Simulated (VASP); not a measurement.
**Si: single point with PBE0**

Si:

```xyz
4
Lattice="3.8427 0.0000 0.0000 -1.9213 3.3279 0.0000 0.0000 0.0000 6.3038" Properties=species:S:1:pos:R:3 pbc="T T T"
Si    1.9213    1.1093    5.9124
Si    0.0000    2.2186    2.7605
Si    1.9213    1.1093    3.5433
Si    0.0000    2.2186    0.3914
```

```
Program             : VASP 6.6.1
Task                : single point
Functional          : PBE0
Potentials or basis : VASP PAW PBE potentials, release 64 (Si)
Cutoff              : 520 eV
k mesh              : 4 × 4 × 2
Occupations         : fermi-dirac, width 0.05 eV
Spin                : no spin polarisation
```

The pressure is -0.4 GPa. The largest force is 0.004 eV/Å. The band gap on the k mesh is 1.73 eV, indirect (least direct gap 2.40 eV).

Forces in eV/Å, atoms in the order of the input:
```
Si   0.000  0.000  0.004
Si   0.000  0.000  0.004
Si   0.000  0.000 -0.004
Si   0.000  0.000 -0.004
```

Levels at points of the mesh, in eV from the valence-band top:
```tsv
k point	band 4	band 5	band 6	band 7	band 8	band 9	band 10	band 11	band 12	band 13
(0.00, 0.00, 0.00)	-1.70	-1.70	-0.21	0.00	0.00	2.40	3.48	3.48	4.03	5.23
(0.50, 0.00, 0.00)	-6.57	-5.08	-3.38	-3.13	-1.57	1.73	3.88	4.52	4.70	6.27
(0.00, 0.00, 0.50)	-4.53	-1.03	-1.03	-1.03	-1.03	3.25	3.25	4.53	4.53	4.53
(0.50, 0.00, 0.50)	-8.04	-2.66	-2.66	-2.57	-2.57	2.33	2.33	3.11	3.11	7.45
```

Run time: 3.6 min on 1 thread of Intel(R) Xeon(R) Platinum 8375C CPU @ 2.90GHz (Ice Lake), on a shared host, peak memory 0.2 GiB.

Caveat: the k points lie up to 0.50 Å⁻¹ apart; the PAW data sets were made with another functional, which shifts forces and pressure a little. A k mesh can miss the band edges.
